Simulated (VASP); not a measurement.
# TiRh (P4/mmm) in VASP: notebook

Runs on TiRh. Level: r2SCAN. Tasks: single point, relaxation of volume and atoms at fixed shape.

Everything below comes from runs of VASP 6.6.1. Logs are shortened: lines on timing, memory, paths and dates and some standing lists are left out, and cuts for length are marked.

## 1. The cell of the first run

The structure is tetragonal, space group P4/mmm (No. 123). The conventional cell has a = 2.976 Å, b = 2.976 Å, c = 3.337 Å, α = 90.00°, β = 90.00°, γ = 90.00°. Ti (site symmetry 4/mmm) has 8 Rh at 2.69 Å and 6 Ti at 2.98 to 3.34 Å within 3.5 Å. Within 3.5 Å of Rh (site symmetry 4/mmm) lie 8 Ti at 2.69 Å and 6 Rh at 2.98 to 3.34 Å.

## 2. Single point, r2SCAN

POSCAR reads:

```
TiRh
1.0
    2.9764129910      0.0000000000      0.0000000000
    0.0000000000      2.9764129910      0.0000000000
    0.0000000000      0.0000000000      3.3370092101
Ti Rh
1 1
Direct
    0.5000000000      0.5000000000      0.5000000000
    0.0000000000      0.0000000000      0.0000000000
```

INCAR.step1 reads:

```
PREC = Accurate ; ENCUT = 520
ISMEAR = -1 ; SIGMA = 0.1
LREAL = False ; LASPH = True
NELM = 80 ; NBANDS = 20
GGA = PE ; ALGO = Normal
EDIFF = 1E-4 ; LWAVE = True
LCHARG = False
```

INCAR.step2 reads:

```
PREC = Accurate ; ENCUT = 520
EDIFF = 1E-6 ; ISMEAR = -1
SIGMA = 0.1 ; LREAL = False
LASPH = True ; NELM = 80
ALGO = Normal ; ISIF = 2
LWAVE = False ; LCHARG = False
METAGGA = R2SCAN ; LMIXTAU = True
NBANDS = 20 ; ISTART = 1
```

KPOINTS reads:

```
Automatic mesh
0
Gamma
  6 6 5
```

Potentials or basis: VASP PAW PBE potentials, release 64 (Ti_sv, Rh_pv).

Started as:

```bash
> cat potpaw_PBE.64/Ti_sv/POTCAR potpaw_PBE.64/Rh_pv/POTCAR > POTCAR
> cp INCAR.step1 INCAR
> mpirun -np 1 vasp_std > vasp.out
> cp INCAR.step2 INCAR
> mpirun -np 1 vasp_std > vasp.out
```

OUTCAR:

```text
PREC = Accurate
   ENCUT = 520
   EDIFF = 1E-6
   ISMEAR = -1
   LREAL = False
   LASPH = True
   NELM = 80
   ISIF = 2
   METAGGA = R2SCAN
   ISTART = 1

 ion  position               nearest neighbor table
   1  0.500  0.500  0.500-   2 2.69   2 2.69   2 2.69   2 2.69   2 2.69   2 2.69   2 2.69   2 2.69

   2  0.000  0.000  0.000-   1 2.69   1 2.69   1 2.69   1 2.69   1 2.69   1 2.69   1 2.69   1 2.69

  LATTYP: Found a simple tetragonal cell.
 ALAT       =     2.9764129910
 C/A-ratio  =     1.1211512717

  Lattice vectors:

 A1 = (   2.9764129910,   0.0000000000,   0.0000000000)
 A2 = (   0.0000000000,   2.9764129910,   0.0000000000)
 A3 = (   0.0000000000,   0.0000000000,   3.3370092101)

Analysis of symmetry for initial positions (statically):
=====================================================================
 Subroutine PRICEL returns:
 Original cell was already a primitive cell.

 Routine SETGRP: Setting up the symmetry group for a
 simple tetragonal supercell.

 Subroutine GETGRP returns: Found 16 space group operations
 (whereof 16 operations were pure point group operations)
 out of a pool of 16 trial point group operations.

The static configuration has the point symmetry D_4h.

Analysis of symmetry for dynamics (positions and initial velocities):
=====================================================================
 Subroutine PRICEL returns:
 Original cell was already a primitive cell.

 Routine SETGRP: Setting up the symmetry group for a
 simple tetragonal supercell.

 Subroutine GETGRP returns: Found 16 space group operations
 (whereof 16 operations were pure point group operations)
 out of a pool of 16 trial point group operations.

The dynamic configuration has the point symmetry D_4h.

 Subroutine INISYM returns: Found 16 space group operations
 (whereof 16 operations are pure point group operations),
 and found     1 'primitive' translations

----------------------------------------------------------------------------------------

                                     Primitive cell

  volume of cell :      29.5627

  direct lattice vectors                    reciprocal lattice vectors
     2.976412991  0.000000000  0.000000000     0.335974881  0.000000000  0.000000000
     0.000000000  2.976412991  0.000000000     0.000000000  0.335974881  0.000000000
     0.000000000  0.000000000  3.337009210     0.000000000  0.000000000  0.299669536

  length of vectors
     2.976412991  2.976412991  3.337009210     0.335974881  0.335974881  0.299669536

  position of ions in fractional coordinates (direct lattice)
     0.500000000  0.500000000  0.500000000
     0.000000000  0.000000000  0.000000000

  ion indices of the primitive-cell ions
   primitive index   ion index
                 1           1
                 2           2

----------------------------------------------------------------------------------------

 KPOINTS: Automatic mesh

Automatic generation of k-mesh.
 Grid dimensions read from file:
 generate k-points for:    6    6    5

 Generating k-lattice:

  Cartesian coordinates                     Fractional coordinates (reciprocal lattice)
     0.055995813  0.000000000  0.000000000     0.166666667  0.000000000  0.000000000
     0.000000000  0.055995813  0.000000000     0.000000000  0.166666667  0.000000000
     0.000000000  0.000000000  0.059933907     0.000000000  0.000000000  0.200000000

  Length of vectors
     0.055995813  0.055995813  0.059933907

  Shift w.r.t. Gamma in fractional coordinates (k-lattice)
     0.000000000  0.000000000  0.000000000

 Subroutine IBZKPT returns following result:
 ===========================================

 Found     30 irreducible k-points:

 Following reciprocal coordinates:
            Coordinates               Weight
  0.000000  0.000000  0.000000      1.000000
  0.166667  0.000000  0.000000      4.000000
  0.333333  0.000000  0.000000      4.000000
  0.500000  0.000000  0.000000      2.000000
  0.166667  0.166667  0.000000      4.000000
  0.333333  0.166667  0.000000      8.000000
[... 16 lines left out ...]
  0.333333  0.000000  0.400000      8.000000
  0.500000  0.000000  0.400000      4.000000
 [... further k-points ...]
   k-points           NKPTS =     30   k-points in BZ     NKDIM =     30   number of bands    NBANDS=     20
   number of dos      NEDOS =    301   number of ions     NIONS =      2
   total plane-waves  NPLWV =  16128
   dimension x,y,z NGX =    24 NGY =   24 NGZ =   28
   dimension x,y,z NGXF=    48 NGYF=   48 NGZF=   56
   ions per type =               1   1
   NGX,Y,Z   is equivalent  to a cutoff of  13.41, 13.41, 13.95 a.u.
   NGXF,Y,Z  is equivalent  to a cutoff of  26.81, 26.81, 27.90 a.u.
 SYSTEM =  unknown system
   PREC   = accura    normal or accurate (medium, high low for compatibility)
   ISTART =      1    job   : 0-new  1-cont  2-samecut
   ICHARG =      0    charge: 1-file 2-atom 10-const
   ISPIN  =      1    spin polarized calculation?
   LNONCOLLINEAR =      F non collinear calculations
   LSORBIT =      F    spin-orbit coupling
   LASPH  =      T    aspherical Exc in radial PAW
   ENCUT  =  520.0 eV  38.22 Ry    6.18 a.u.   5.53  5.53  6.20*2*pi/ulx,y,z
   NELM   =     80;   NELMIN=  2; NELMDL=  0     # of ELM steps
   EDIFF  = 0.1E-05   stopping-criterion for ELM
   LREAL  =      F    real-space projection
   EDIFFG = 0.1E-04   stopping-criterion for IOM
   NSW    =      0    number of steps for IOM
   IBRION =     -1    ionic relax: 0-MD 1-quasi-New 2-CG
   NFREE  =      0    steps in history (QN), initial steepest desc. (CG)
   ISIF   =      2    stress and relaxation
   ISYM   =      2    0-nonsym 1-usesym 2-fastsym
   POTIM  = 0.5000    time-step for ionic-motion
   TEBEG  =    0.0;   TEEND  =   0.0 temperature during run
   PSTRESS=    0.0 pullay stress
   NELECT =      27.0000    total number of electrons
   NUPDOWN=      -1.0000    fix difference up-down
   EMIN   =  10.00;   EMAX   =-10.00  energy-range for DOS
   EFERMI =   0.00;   METHOD = LEGACY
   ISMEAR =    -1;   SIGMA  =   0.10  broadening in eV -4-tet -1-fermi 0-gaus
   EFERMI_NEDOS =   21; number of points for ismear=-14 and -15
   IALGO  =     38    algorithm
   IMIX   =      4    mixing-type and parameters
     AMIX     =   0.40;   BMIX     =  1.00
     AMIX_MAG =   1.60;   BMIX_MAG =  1.00
  volume/ion in A,a.u.               =      14.78        99.75
  Fermi-wavevector in a.u.,A,eV,Ry     =   1.588357  3.001560 34.325844  2.522878
  Thomas-Fermi vector in A             =   2.687373
   LORBIT       =      0    0 simple, 1 ext, 2 COOP (PROOUT), +10 PAW based schemes
   METAGGA = R2SCAN    functional components
   LHFCALC =     F    Hartree Fock is set to
   AEXX    =    0.0000 exact exchange contribution
   IVDW    =     0    specifies the selected vdW correction
   LEPSILON=     F    determine dielectric tensor
   LRPA    =     F    only Hartree local field effects (RPA)
 non-spin polarized calculation
  energy-cutoff  :      520.00
  volume of cell :       29.56
 maximum number of plane-waves:       820
 NGX is ok and might be reduce to    24
   NGX = 11   NGY = 11   NGZ = 13

 number of electron      26.9999993 magnetization

 Free energy of the ion-electron system (eV)
  ---------------------------------------------------
  ext. energy  EPLUGINS =         0.00000000
  ---------------------------------------------------
  free energy    TOTEN  =       -38.67421221 eV

  energy without entropy =      -38.59586999  energy(sigma->0) =      -38.63504110

 E-fermi :  10.8466     XC(G=0): -14.0267

 val. band max:       10.8421721966   @ k =   0.5000   0.0000   0.4000
 cond. band min:      10.8903336049   @ k =   0.0000   0.0000   0.4000
 fundamental gap:      0.0481614083
 Fermi energy:        10.8465673570

 k-point     1 :       0.0000    0.0000    0.0000
  band No.  band energies     occupation
      1     -48.9985      2.00000
      2     -37.3724      2.00000
      3     -37.3724      2.00000
      4     -37.3701      2.00000
      5     -24.1303      2.00000
      6     -24.0372      2.00000
[... 12 lines left out ...]
     19      17.7060      0.00000
     20      21.3087      0.00000

 k-point     2 :       0.1667    0.0000    0.0000
  band No.  band energies     occupation
      1     -48.9911      2.00000
      2     -37.4091      2.00000
      3     -37.3685      2.00000
      4     -37.3653      2.00000
      5     -24.1275      2.00000
      6     -24.1173      2.00000
[... 12 lines left out ...]
     19      19.1639      0.00000
     20      19.5262      0.00000

 k-point     3 :       0.3333    0.0000    0.0000
  band No.  band energies     occupation
      1     -48.9764      2.00000
      2     -37.4821      2.00000
      3     -37.3608      2.00000
      4     -37.3558      2.00000
      5     -24.2750      2.00000
      6     -24.1220      2.00000
[... 12 lines left out ...]
     19      16.0209      0.00000
     20      22.8984      0.00000

 k-point     4 :       0.5000    0.0000    0.0000
  band No.  band energies     occupation
      1     -48.9690      2.00000
      2     -37.5182      2.00000
      3     -37.3570      2.00000
      4     -37.3511      2.00000
      5     -24.3527      2.00000
      6     -24.1192      2.00000
[... 12 lines left out ...]
     19      14.8281      0.00000
     20      25.9383      0.00000

 k-point     5 :       0.1667    0.1667    0.0000
  band No.  band energies     occupation
      1     -48.9834      2.00000
      2     -37.4079      2.00000
      3     -37.4041      2.00000
      4     -37.3608      2.00000
      5     -24.1232      2.00000
      6     -24.1184      2.00000
[... 12 lines left out ...]
     19      19.7348      0.00000
     20      20.6164      0.00000
[... 353 lines left out ...]
      6     -24.0405      2.00000
[... 12 lines left out ...]
     19      13.6013      0.00000
     20      26.3101      0.00000

 k-point    22 :       0.1667    0.0000    0.4000
  band No.  band energies     occupation
      1     -48.9860      2.00000
      2     -37.4081      2.00000
      3     -37.3977      2.00000
      4     -37.3641      2.00000
      5     -24.2285      2.00000
      6     -24.1104      2.00000
[... 12 lines left out ...]
     19      14.0552      0.00000
     20      23.1436      0.00000

 k-point    23 :       0.3333    0.0000    0.4000
  band No.  band energies     occupation
      1     -48.9685      2.00000
      2     -37.4874      2.00000
      3     -37.3971      2.00000
      4     -37.3572      2.00000
      5     -24.2498      2.00000
      6     -24.1983      2.00000
[... 12 lines left out ...]
     19      14.4727      0.00000
     20      20.1940      0.00000

 k-point    24 :       0.5000    0.0000    0.4000
  band No.  band energies     occupation
      1     -48.9597      2.00000
      2     -37.5268      2.00000
      3     -37.3967      2.00000
      4     -37.3538      2.00000
      5     -24.3175      2.00000
      6     -24.1844      2.00000
[... 12 lines left out ...]
     19      13.9173      0.00000
     20      19.6679      0.00000

 [... further k-points ...]

------------------------ aborting loop because EDIFF is reached ----------------------------------------

  FORCE on cell =-STRESS in cart. coord.  units (eV):
  Direction    XX          YY          ZZ          XY          YZ          ZX
  --------------------------------------------------------------------------------------
  -------------------------------------------------------------------------------------
  Total       -0.1843578     -0.1843578      0.8275186      0.0000000      0.0000000     -0.0000000
  in kB       -9.9914478     -9.9914478     44.8481511      0.0000000      0.0000000     -0.0000000
  external PRESSURE =       8.2884185 kB  Pullay stress =       0.0000000 kB

 VOLUME and BASIS-vectors are now :
 -----------------------------------------------------------------------------
  energy-cutoff  :      520.00
  volume of cell :       29.56
      direct lattice vectors                 reciprocal lattice vectors
     2.976412991  0.000000000  0.000000000     0.335974881  0.000000000  0.000000000
     0.000000000  2.976412991  0.000000000     0.000000000  0.335974881  0.000000000
     0.000000000  0.000000000  3.337009210     0.000000000  0.000000000  0.299669536

 POSITION                                       TOTAL-FORCE (eV/Angst)
 -----------------------------------------------------------------------------------
      1.48821      1.48821      1.66850         0.000000      0.000000      0.000000
      0.00000      0.00000      0.00000         0.000000      0.000000      0.000000
 -----------------------------------------------------------------------------------
    total drift:                                0.000000      0.000000     -0.000000

  FREE ENERGIE OF THE ION-ELECTRON SYSTEM (eV)
  ---------------------------------------------------
  free  energy   TOTEN  =       -38.6742122124 eV

  energy  without entropy=      -38.5958699902  energy(sigma->0) =      -38.63504110
```

Wall time 57 s (1 thread of Intel Xeon Platinum 8488C (Sapphire Rapids), shared host); peak memory 0.16 GiB.

Results:

```yaml
Free_energy: -38.6742 eV
Pressure: 0.8 GPa
```

Stress tensor (GPa, compression positive):
```
-1.00  0.00  0.00
 0.00 -1.00  0.00
 0.00  0.00  4.48
```

Caveat: the k points lie up to 0.38 Å⁻¹ apart; the PAW data sets were made with another functional, which shifts forces and pressure a little.

## 3. Relaxation of volume and atoms at fixed shape, r2SCAN

This run uses another cell than the first one, of 14.95 Å³/atom, 1.012 times its volume.

POSCAR reads:

```
TiRh
1.0
    2.9880000000      0.0000000000      0.0000000000
    0.0000000000      2.9880000000      0.0000000000
    0.0000000000      0.0000000000      3.3500000000
Ti Rh
1 1
Direct
    0.5000000000      0.5000000000      0.5000000000
    0.0000000000      0.0000000000      0.0000000000
```

INCAR.step1 reads:

```
SYSTEM = TiRh
PREC = Accurate
ENCUT = 600
ISMEAR = -1
SIGMA = 0.1
LREAL = .False.
LASPH = .True.
NELM = 60
GGA = PE
ALGO = Normal
EDIFF = 1E-4
LWAVE = .True.
LCHARG = .False.
```

INCAR.step2 reads:

```
SYSTEM = TiRh
PREC = Accurate
ENCUT = 600
EDIFF = 1E-6
ISMEAR = -1
SIGMA = 0.1
LREAL = .False.
LASPH = .True.
NELM = 60
ALGO = Normal
ISIF = 8
LWAVE = .False.
LCHARG = .False.
METAGGA = R2SCAN
LMIXTAU = .True.
IBRION = 2
NSW = 80
EDIFFG = -0.02
ISTART = 1
```

KPOINTS reads:

```
regular mesh
0
Gamma
  6 6 5
  0 0 0
```

Potentials or basis: VASP PAW PBE potentials, release 64 (Ti_sv, Rh_pv).

Started as:

```bash
> cat potpaw_PBE.64/Ti_sv/POTCAR potpaw_PBE.64/Rh_pv/POTCAR > POTCAR
> cp INCAR.step1 INCAR
> mpirun -np 1 vasp_std > vasp.out
> cp INCAR.step2 INCAR
> mpirun -np 1 vasp_std > vasp.out
```

It took 2.2 min on 1 thread of Intel Xeon Platinum 8488C (Sapphire Rapids), shared host; peak memory 0.17 GiB.

It converged, with:

| Quantity | Value |
| --- | --- |
| Free energy | -38.6735 eV |
| Relaxed volume | 14.84 Å³/atom |
| Relaxed cell | a = 2.980 Å, b = 2.980 Å, c = 3.341 Å, α = 90.00°, β = 90.00°, γ = 90.00° |
| Space group after relaxing (to 0.05 Å) | P4/mmm (No. 123) |
| Energy gained by relaxing | 0.6 meV/atom |
| Ionic steps | 3 |
| Pressure after relaxing | 0.0 GPa |

Stress tensor (GPa, compression positive):
```
-1.78  0.00  0.00
 0.00 -1.78  0.00
 0.00  0.00  3.63
```

Step by step:
```csv
step,energy change (eV),largest force (eV/Å),pressure (GPa),volume (Å³)
1,0.0000,0.0000,-1.37,29.91
2,0.0010,0.0000,2.19,29.36
3,-0.0012,0.0000,0.03,29.67
```

Final structure:
```cif
data_structure
_symmetry_space_group_name_H-M 'P 1'
_symmetry_Int_Tables_number 1
_cell_length_a 2.9801
_cell_length_b 2.9801
_cell_length_c 3.3411
_cell_angle_alpha 90.000
_cell_angle_beta 90.000
_cell_angle_gamma 90.000
_cell_volume 29.67
loop_
_atom_site_label
_atom_site_type_symbol
_atom_site_fract_x
_atom_site_fract_y
_atom_site_fract_z
_atom_site_occupancy
Ti1 Ti 0.50000 0.50000 0.50000 1
Rh1 Rh 0.00000 0.00000 0.00000 1
```

Levels at points of the mesh, in eV from the Fermi level:
| k point | band 11 | band 12 | band 13 | band 14 | band 15 | band 16 |
| --- | --- | --- | --- | --- | --- | --- |
| (0.00, 0.00, 0.00) | -2.56 | -2.56 | -1.89 | 0.46 | 1.43 | 2.71 |
| (0.50, 0.00, 0.00) | -3.24 | -2.63 | -1.79 | -0.84 | -0.15 | 0.73 |
| (0.50, 0.50, 0.00) | -4.36 | -0.38 | 0.79 | 1.39 | 1.39 | 2.19 |

Caveat: the k points lie up to 0.38 Å⁻¹ apart in the final cell; the PAW data sets were made with another functional, which shifts forces and pressure a little.
